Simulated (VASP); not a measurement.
# Hf2SnC under strain, part 2 of 2

How does the pressure of Hf2SnC answer to a change of volume? The bands are shown for each cell. All runs use PBEsol. Left out of this account: 1 further run (fields: a reference on another mesh). The start is a computed cell from the Materials Project.

VASP 6.6.1; PBEsol; plane waves and PAW (Hf_pv, Sn_d, C).

Still holding for the runs below: Spin-orbit coupling is off here; with elements this heavy it splits and shifts levels by tenths of an eV or more.

So far, pressure (GPa): step 2 (bands, cell as listed) -2.95; step 3 (cell volume +4.0 %) -8.60; step 4 (cell volume +8.0 %) -13.2; step 5 (bands, sheared, principal strains -2.1, -0.2, +2.4 %) -2.70.

### 6. Bands, volume times 0.96

The cell is compressed evenly, with fractional positions held.

INCAR reads:

```
SYSTEM = Hf2SnC
PREC = Accurate
ENCUT = 520
EDIFF = 1E-06
NELM = 100
ISMEAR = -1
SIGMA = 0.05
LREAL = .FALSE.
ALGO = Normal
GGA = PS
NBANDS = 59
LASPH = .TRUE.
LORBIT = 11
LWAVE = .FALSE.
LCHARG = .FALSE.
KPAR = 8
```

POSCAR reads:

```
Hf2SnC
1.0
    3.2818296742      0.0000000000      0.0000000000
   -1.6409148371      2.8421478687      0.0000000000
    0.0000000000      0.0000000000     14.2214410477
Hf Sn C
4 2 2
Direct
    0.3333333300      0.6666666700      0.0843876500
    0.6666666700      0.3333333300      0.5843876500
    0.6666666700      0.3333333300      0.9156123500
    0.3333333300      0.6666666700      0.4156123500
    0.3333333300      0.6666666700      0.7500000000
    0.6666666700      0.3333333300      0.2500000000
    0.0000000000      0.0000000000      0.0000000000
    0.0000000000      0.0000000000      0.5000000000
```

KPOINTS reads:

```
Automatic mesh
0
Gamma
10 10 2
0 0 0
```

KPOINTS_OPT reads:

```
Line mode
12
Line-mode
Reciprocal
  0.00000000   0.00000000   0.00000000 GAMMA
  0.50000000   0.00000000   0.00000000 M

  0.50000000   0.00000000   0.00000000 M
  0.33333333   0.33333333   0.00000000 K

  0.33333333   0.33333333   0.00000000 K
  0.00000000   0.00000000   0.00000000 GAMMA

  0.00000000   0.00000000   0.00000000 GAMMA
  0.00000000   0.00000000   0.50000000 A

  0.00000000   0.00000000   0.50000000 A
  0.50000000   0.00000000   0.50000000 L

  0.50000000   0.00000000   0.50000000 L
  0.33333333   0.33333333   0.50000000 H

  0.33333333   0.33333333   0.50000000 H
  0.00000000   0.00000000   0.50000000 A

  0.50000000   0.00000000   0.50000000 L
  0.50000000   0.00000000   0.00000000 M

  0.33333333   0.33333333   0.00000000 K
  0.33333333   0.33333333   0.50000000 H
```

Potentials, in the order of the species: Hf_pv, Sn_d and C (PBE family, release 64).

Run with:

```console
> mpirun -np 8 vasp_std
```

Wall time 82 s (8 MPI ranks of Intel Xeon 6975P-C (Granite Rapids), shared host); peak memory 3.9 GiB.

This step gave:

| Item | Value |
| --- | --- |
| SCF cycles | 14 |
| irreducible k-points | 28 |
| symmetry operations | 24 |
| free energy (TOTEN) | -76.6599 eV |
| energy at zero smearing | -76.6507 eV |
| Fermi energy | 7.677 eV |
| pressure | 4.047 GPa |

Electronic bands along the path, in eV, zero at the Fermi level; # counts the bands kept:

```
          point    #11    #12    #13    #14    #15    #16   #17   #18
              Γ   0.11   0.77   0.89   0.89   0.94   0.94  2.37  2.37
0.55 of the way  -1.56  -1.17  -1.14  -0.85   1.34   1.38  1.81  2.08
              M  -2.23  -2.07  -2.03  -2.02   1.35   1.58  2.26  2.48
0.45 of the way  -2.13  -2.12  -1.88  -1.37  -0.38   0.78  1.55  1.60
              K  -2.69  -2.53  -2.17  -2.17  -0.62   0.91  1.17  1.17
0.55 of the way  -1.37  -0.80  -0.54  -0.35   0.45   0.49  1.60  1.61
              Γ   0.11   0.77   0.89   0.89   0.94   0.94  2.37  2.37
0.45 of the way   0.21   0.71   0.89   0.89   0.93   0.93  2.41  2.41
              A   0.49   0.49   0.91   0.91   0.91   0.91  2.56  2.56
0.55 of the way  -1.42  -1.42  -0.92  -0.92   1.48   1.48  1.61  1.61
              L  -2.15  -2.15  -2.02  -2.02   1.87   1.87  1.90  1.90
0.55 of the way  -2.16  -2.16  -1.62  -1.62  -0.12  -0.12  1.44  1.44
              H  -2.79  -2.79  -2.09  -2.09   0.00   0.00  1.11  1.11
0.55 of the way  -1.21  -1.21  -0.07  -0.07   0.12   0.12  1.79  1.79
              A   0.49   0.49   0.91   0.91   0.91   0.91  2.56  2.56
      jump to L  -2.15  -2.15  -2.02  -2.02   1.87   1.87  1.90  1.90
0.45 of the way  -2.20  -2.10  -2.03  -2.02   1.54   1.67  2.10  2.27
              M  -2.23  -2.07  -2.03  -2.02   1.35   1.58  2.26  2.48
      jump to K  -2.69  -2.53  -2.17  -2.17  -0.62   0.91  1.17  1.17
0.45 of the way  -2.74  -2.60  -2.13  -2.13  -0.48   0.61  1.14  1.14
              H  -2.79  -2.79  -2.09  -2.09   0.00   0.00  1.11  1.11
```

Of the projections kept (Hf, Sn, C), the largest for each band there; the rest of the weight can lie on other orbitals:

```
point      #11      #12      #13      #14      #15      #16      #17      #18
    Γ  Hf 0.88  Hf 0.98  Hf 0.99  Hf 0.99  Hf 1.00  Hf 1.00  Hf 0.90  Hf 0.90
    M  Hf 0.64  Hf 0.57  Hf 0.98  Hf 0.89  Hf 0.79  Hf 0.53  Sn 0.55  Hf 0.70
    K  Sn 0.50  Hf 0.43  Hf 0.63  Hf 0.63  Hf 0.93  Hf 0.81  Hf 0.79  Hf 0.79
    Γ  Hf 0.88  Hf 0.98  Hf 0.99  Hf 0.99  Hf 1.00  Hf 1.00  Hf 0.90  Hf 0.90
    A  Hf 0.93  Hf 0.93  Hf 0.99  Hf 0.99  Hf 0.99  Hf 0.99  Hf 0.93  Hf 0.93
    L  Hf 0.64  Hf 0.64  Hf 0.90  Hf 0.90  Sn 0.49  Sn 0.49  Hf 0.74  Hf 0.74
```

Force by atom:

```
atom  x (eV/Å)  y (eV/Å)  z (eV/Å)   size
 Hf1     0.000     0.000     0.298  0.298
 Hf2     0.000     0.000     0.298  0.298
 Hf3     0.000     0.000    -0.298  0.298
 Hf4     0.000     0.000    -0.298  0.298
 Sn5     0.000     0.000     0.000  0.000
 Sn6     0.000     0.000     0.000  0.000
  C7     0.000     0.000     0.000  0.000
  C8     0.000     0.000     0.000  0.000
```

 The pressure is 4.05 GPa.

For the pressure, step 2 gave -2.95 GPa; this run, with cell volume -4.0 %, gives 4.05 GPa.

### 7. Bands, volume times 0.92

The cell is scaled evenly once more. A prediction first. A parabola through the 4 pressures of evenly scaled cells so far, P = -2.93 -157.7 t +322 t² GPa with t = ln(V/V₁) and V₁ the volume at scale 1, gives 12.45 GPa at t = -0.0834.

INCAR is that of step 6.

Changes to POSCAR since step 6:

```diff
@@ -2,5 +2,5 @@
 1.0
-    3.2818296742      0.0000000000      0.0000000000
-   -1.6409148371      2.8421478687      0.0000000000
-    0.0000000000      0.0000000000     14.2214410477
+    3.2356005633      0.0000000000      0.0000000000
+   -1.6178002816      2.8021122842      0.0000000000
+    0.0000000000      0.0000000000     14.0211123768
 Hf Sn C
```

KPOINTS is that of step 6.

KPOINTS_OPT is that of step 6.

Run with:

```console
> mpirun -np 8 vasp_std
```

Elapsed: 89 s, on 8 MPI ranks; peak memory 3.8 GiB; 9.3 min of CPU time.

This step gave:

```yaml
scf_cycles: 15
free_energy_toten: -76.3748 eV
energy_at_zero_smearing: -76.3660 eV
fermi_energy: 8.075 eV
pressure: 12.69 GPa
```

Electronic bands along the path, in eV, zero at the Fermi level; # counts the bands kept:

```
          point    #11    #12    #13    #14    #15    #16   #17   #18
              Γ   0.15   0.80   0.92   0.92   0.97   0.97  2.49  2.49
0.45 of the way  -1.09  -0.86  -0.39  -0.31   1.22   1.37  1.85  1.90
              M  -2.22  -2.13  -2.12  -2.06   1.48   1.66  2.39  2.64
0.45 of the way  -2.12  -2.12  -1.97  -1.44  -0.38   0.86  1.62  1.72
              K  -2.71  -2.60  -2.19  -2.19  -0.66   0.93  1.25  1.25
0.55 of the way  -1.42  -0.86  -0.52  -0.38   0.45   0.52  1.67  1.71
              Γ   0.15   0.80   0.92   0.92   0.97   0.97  2.49  2.49
0.45 of the way   0.25   0.74   0.92   0.92   0.96   0.96  2.53  2.53
              A   0.52   0.52   0.94   0.94   0.94   0.94  2.68  2.68
0.55 of the way  -1.46  -1.46  -0.96  -0.96   1.56   1.56  1.69  1.69
              L  -2.16  -2.16  -2.09  -2.09   1.97   1.97  2.04  2.04
0.45 of the way  -2.14  -2.14  -1.68  -1.68   0.16   0.16  1.73  1.73
              H  -2.85  -2.85  -2.09  -2.09  -0.01  -0.01  1.19  1.19
0.45 of the way  -1.70  -1.70  -0.59  -0.59  -0.14  -0.14  1.67  1.67
              A   0.52   0.52   0.94   0.94   0.94   0.94  2.68  2.68
      jump to L  -2.16  -2.16  -2.09  -2.09   1.97   1.97  2.04  2.04
0.55 of the way  -2.20  -2.13  -2.12  -2.07   1.61   1.73  2.26  2.49
              M  -2.22  -2.13  -2.12  -2.06   1.48   1.66  2.39  2.64
      jump to K  -2.71  -2.60  -2.19  -2.19  -0.66   0.93  1.25  1.25
0.45 of the way  -2.78  -2.67  -2.14  -2.14  -0.50   0.62  1.23  1.23
              H  -2.85  -2.85  -2.09  -2.09  -0.01  -0.01  1.19  1.19
```

Of the projections kept (Hf, Sn, C), the largest for each band there; the rest of the weight can lie on other orbitals:

```
point      #11      #12      #13      #14      #15      #16      #17      #18
    Γ  Hf 0.89  Hf 0.98  Hf 0.99  Hf 0.99  Hf 1.00  Hf 1.00  Hf 0.90  Hf 0.90
    M  Hf 0.76  Hf 0.97  Hf 0.77  Hf 0.57  Hf 0.77  Hf 0.53  Sn 0.54  Hf 0.69
    K  Sn 0.49  Hf 0.44  Hf 0.64  Hf 0.64  Hf 0.93  Hf 0.80  Hf 0.78  Hf 0.78
    Γ  Hf 0.89  Hf 0.98  Hf 0.99  Hf 0.99  Hf 1.00  Hf 1.00  Hf 0.90  Hf 0.90
    A  Hf 0.94  Hf 0.94  Hf 0.99  Hf 0.99  Hf 0.99  Hf 0.99  Hf 0.93  Hf 0.93
    L  Hf 0.87  Hf 0.87  Hf 0.66  Hf 0.66  Sn 0.49  Sn 0.49  Hf 0.73  Hf 0.73
```

Force by atom:

```
atom  x (eV/Å)  y (eV/Å)  z (eV/Å)   size
 Hf1     0.000     0.000     0.745  0.745
 Hf2     0.000     0.000     0.745  0.745
 Hf3     0.000     0.000    -0.745  0.745
 Hf4     0.000     0.000    -0.745  0.745
 Sn5     0.000     0.000     0.000  0.000
 Sn6     0.000     0.000     0.000  0.000
  C7     0.000     0.000     0.000  0.000
  C8     0.000     0.000     0.000  0.000
```

 The pressure is 12.69 GPa. The parabola predicted 12.45 GPa, -0.23 GPa off.

### 8. Bands, atoms displaced by up to 0.27 Å

The atoms are moved off their sites at random, as a crude picture of disorder.

INCAR is that of step 7.

POSCAR reads:

```
Hf2SnC
1.0
    3.3267918323      0.0000000000      0.0000000000
   -1.6633959161      2.8810862398      0.0000000000
    0.0000000000      0.0000000000     14.4162795200
Hf Sn C
4 2 2
Direct
    0.3661040000      0.6661420000      0.0838150000
    0.6551360000      0.3024540000      0.5759150000
    0.6347170000      0.2931060000      0.9285690000
    0.3956810000      0.6994890000      0.4158180000
    0.2643850000      0.5964540000      0.7401690000
    0.6555670000      0.3008330000      0.2490050000
    0.0489430000      0.0229150000     -0.0007660000
   -0.0015310000     -0.0002160000      0.5001570000
```

KPOINTS is that of step 7.

KPOINTS_OPT is that of step 7.

Run with:

```console
> mpirun -np 8 vasp_std
```

Elapsed: 3.7 min, on 8 MPI ranks; peak memory 9 GiB.

This step gave:

* SCF cycles: 17
* irreducible k-points: 104
* symmetry operations: 1
* free energy (TOTEN): -75.4347 eV
* energy at zero smearing: -75.4243 eV
* Fermi energy: 7.321 eV
* pressure: 4.385 GPa

Electronic bands along the path, in eV, zero at the Fermi level; # counts the bands kept:

```
          point    #11    #12    #13    #14    #15    #16   #17   #18
              Γ   0.33   0.42   0.57   0.62   0.74   1.33  1.97  2.36
0.55 of the way  -1.68  -1.38  -1.02  -0.62   0.94   1.10  1.53  1.71
              M  -2.33  -2.18  -2.13  -1.84   1.06   1.69  2.17  2.23
0.45 of the way  -2.20  -2.10  -1.92  -1.36  -0.18   0.61  1.18  1.70
              K  -2.51  -2.33  -2.17  -1.91  -0.70   0.44  0.90  1.00
0.45 of the way  -1.81  -1.27  -0.99  -0.64  -0.10   0.16  0.76  1.80
              Γ   0.33   0.42   0.57   0.62   0.74   1.33  1.97  2.36
0.45 of the way   0.33   0.44   0.59   0.63   0.79   1.28  2.00  2.32
              A   0.32   0.45   0.60   0.65   0.93   1.16  2.04  2.26
0.45 of the way  -1.22  -1.13  -0.23  -0.06   1.05   1.08  1.22  1.41
              L  -2.33  -2.18  -2.11  -1.85   1.44   1.71  1.81  2.14
0.45 of the way  -2.24  -2.10  -1.74  -1.50   0.10   0.37  1.02  1.44
              H  -2.62  -2.55  -2.05  -1.86  -0.23   0.08  0.56  0.74
0.45 of the way  -1.75  -1.49  -0.77  -0.50  -0.25  -0.09  1.40  1.62
              A   0.32   0.45   0.60   0.65   0.93   1.16  2.04  2.26
      jump to L  -2.33  -2.18  -2.11  -1.85   1.44   1.71  1.81  2.14
0.45 of the way  -2.33  -2.18  -2.12  -1.84   1.23   1.72  1.99  2.19
              M  -2.33  -2.18  -2.13  -1.84   1.06   1.69  2.17  2.23
      jump to K  -2.51  -2.33  -2.17  -1.91  -0.70   0.44  0.90  1.00
0.45 of the way  -2.56  -2.42  -2.11  -1.89  -0.56   0.40  0.62  0.96
              H  -2.62  -2.55  -2.05  -1.86  -0.23   0.08  0.56  0.74
```

Of the projections kept (Hf, Sn, C), the largest for each band there; the rest of the weight can lie on other orbitals:

```
point      #11      #12      #13      #14      #15      #16      #17      #18
    Γ  Hf 0.98  Hf 0.96  Hf 0.94  Hf 0.98  Hf 0.94  Hf 0.97  Hf 0.91  Hf 0.92
    M  Hf 0.83  Hf 0.95  Hf 0.56  Hf 0.68  Hf 0.78  Hf 0.50  Hf 0.72  Hf 0.46
    K  Sn 0.54  Hf 0.40  Hf 0.63  Hf 0.64  Hf 0.94  Hf 0.80  Hf 0.80  Hf 0.79
    Γ  Hf 0.98  Hf 0.96  Hf 0.94  Hf 0.98  Hf 0.94  Hf 0.97  Hf 0.91  Hf 0.92
    A  Hf 0.98  Hf 0.99  Hf 0.99  Hf 0.98  Hf 0.92  Hf 0.91  Hf 0.92  Hf 0.91
    L  Hf 0.83  Hf 0.92  Hf 0.61  Hf 0.68  Hf 0.71  Hf 0.62  Hf 0.60  Sn 0.49
```

Force by atom:

```
atom  x (eV/Å)  y (eV/Å)  z (eV/Å)  size
 Hf1     -0.33      0.16      1.44  1.49
 Hf2     -0.05      1.08      1.78  2.08
 Hf3      2.79      2.28     -4.36  5.66
 Hf4     -1.65     -1.36     -1.37  2.54
 Sn5      0.27      0.26      1.09  1.15
 Sn6      0.14      0.31      0.12  0.36
  C7     -2.66     -2.64      1.95  4.22
  C8      1.48     -0.09     -0.64  1.61
```

 The pressure is 4.38 GPa, and the symmetry operations fall from 24 to 1.

### 9. Side by side

| cell | mesh | pressure (GPa) | gap (eV) |
| --- | --- | --- | --- |
| cell as listed | 10×10×2 | -2.95 | none |
| volume times 1.04 | 10×10×2 | -8.60 | none |
| volume times 1.08 | 10×10×2 | -13.17 | none |
| sheared, principal strains -2.1, -0.2, +2.4 % | 10×10×2 | -2.70 | none |
| volume times 0.96 | 10×10×2 | 4.05 | none |
| volume times 0.92 | 10×10×2 | 12.69 | none |
| atoms displaced by up to 0.27 Å | 10×10×2 | 4.38 | none |

### 10. Summary of results

```yaml
pressure_cell_as_listed: -2.95 GPa
pressure_volume_times_1p04: -8.60 GPa
pressure_volume_times_1p08: -13.2 GPa
pressure_sheared_principal_strains_minus_2p1_minus_0p2_plus_2p4: -2.70 GPa
pressure_volume_times_0p96: 4.05 GPa
pressure_volume_times_0p92: 12.7 GPa
pressure_atoms_displaced_by_up_to_0p27_a: 4.38 GPa
bulk_modulus_at_the_listed_volume_shape_and_positions_held: 159 GPa
```

In words: The slope of pressure against ln V at the listed volume gives a bulk modulus of 159 GPa at fixed shape and positions, an upper bound since the atoms bear forces. The atoms were not relaxed in the changed cells. Spin-orbit coupling is left out, and with elements this heavy it would split and shift bands near the Fermi level.

[Lines on the potential files, build, host, timing and source positions are cut from VASP's logs without a mark.]

[Logs are printed without paths, hosts, clocks, repeated set-up lines and the standing remarks that a program may print on its own settings, such as how far it seeks lower states.]

[Hosts, paths, dates, database ids (printed as entryN), source tags and the programs' standing remarks are cut or masked in the printed files.]

[A measured line is paired with the nearest computed mode of its activity, which favours agreement.]

[In band tables of VASP the shares of atoms and orbitals are scaled to a sum of 1 inside the atoms' spheres.]
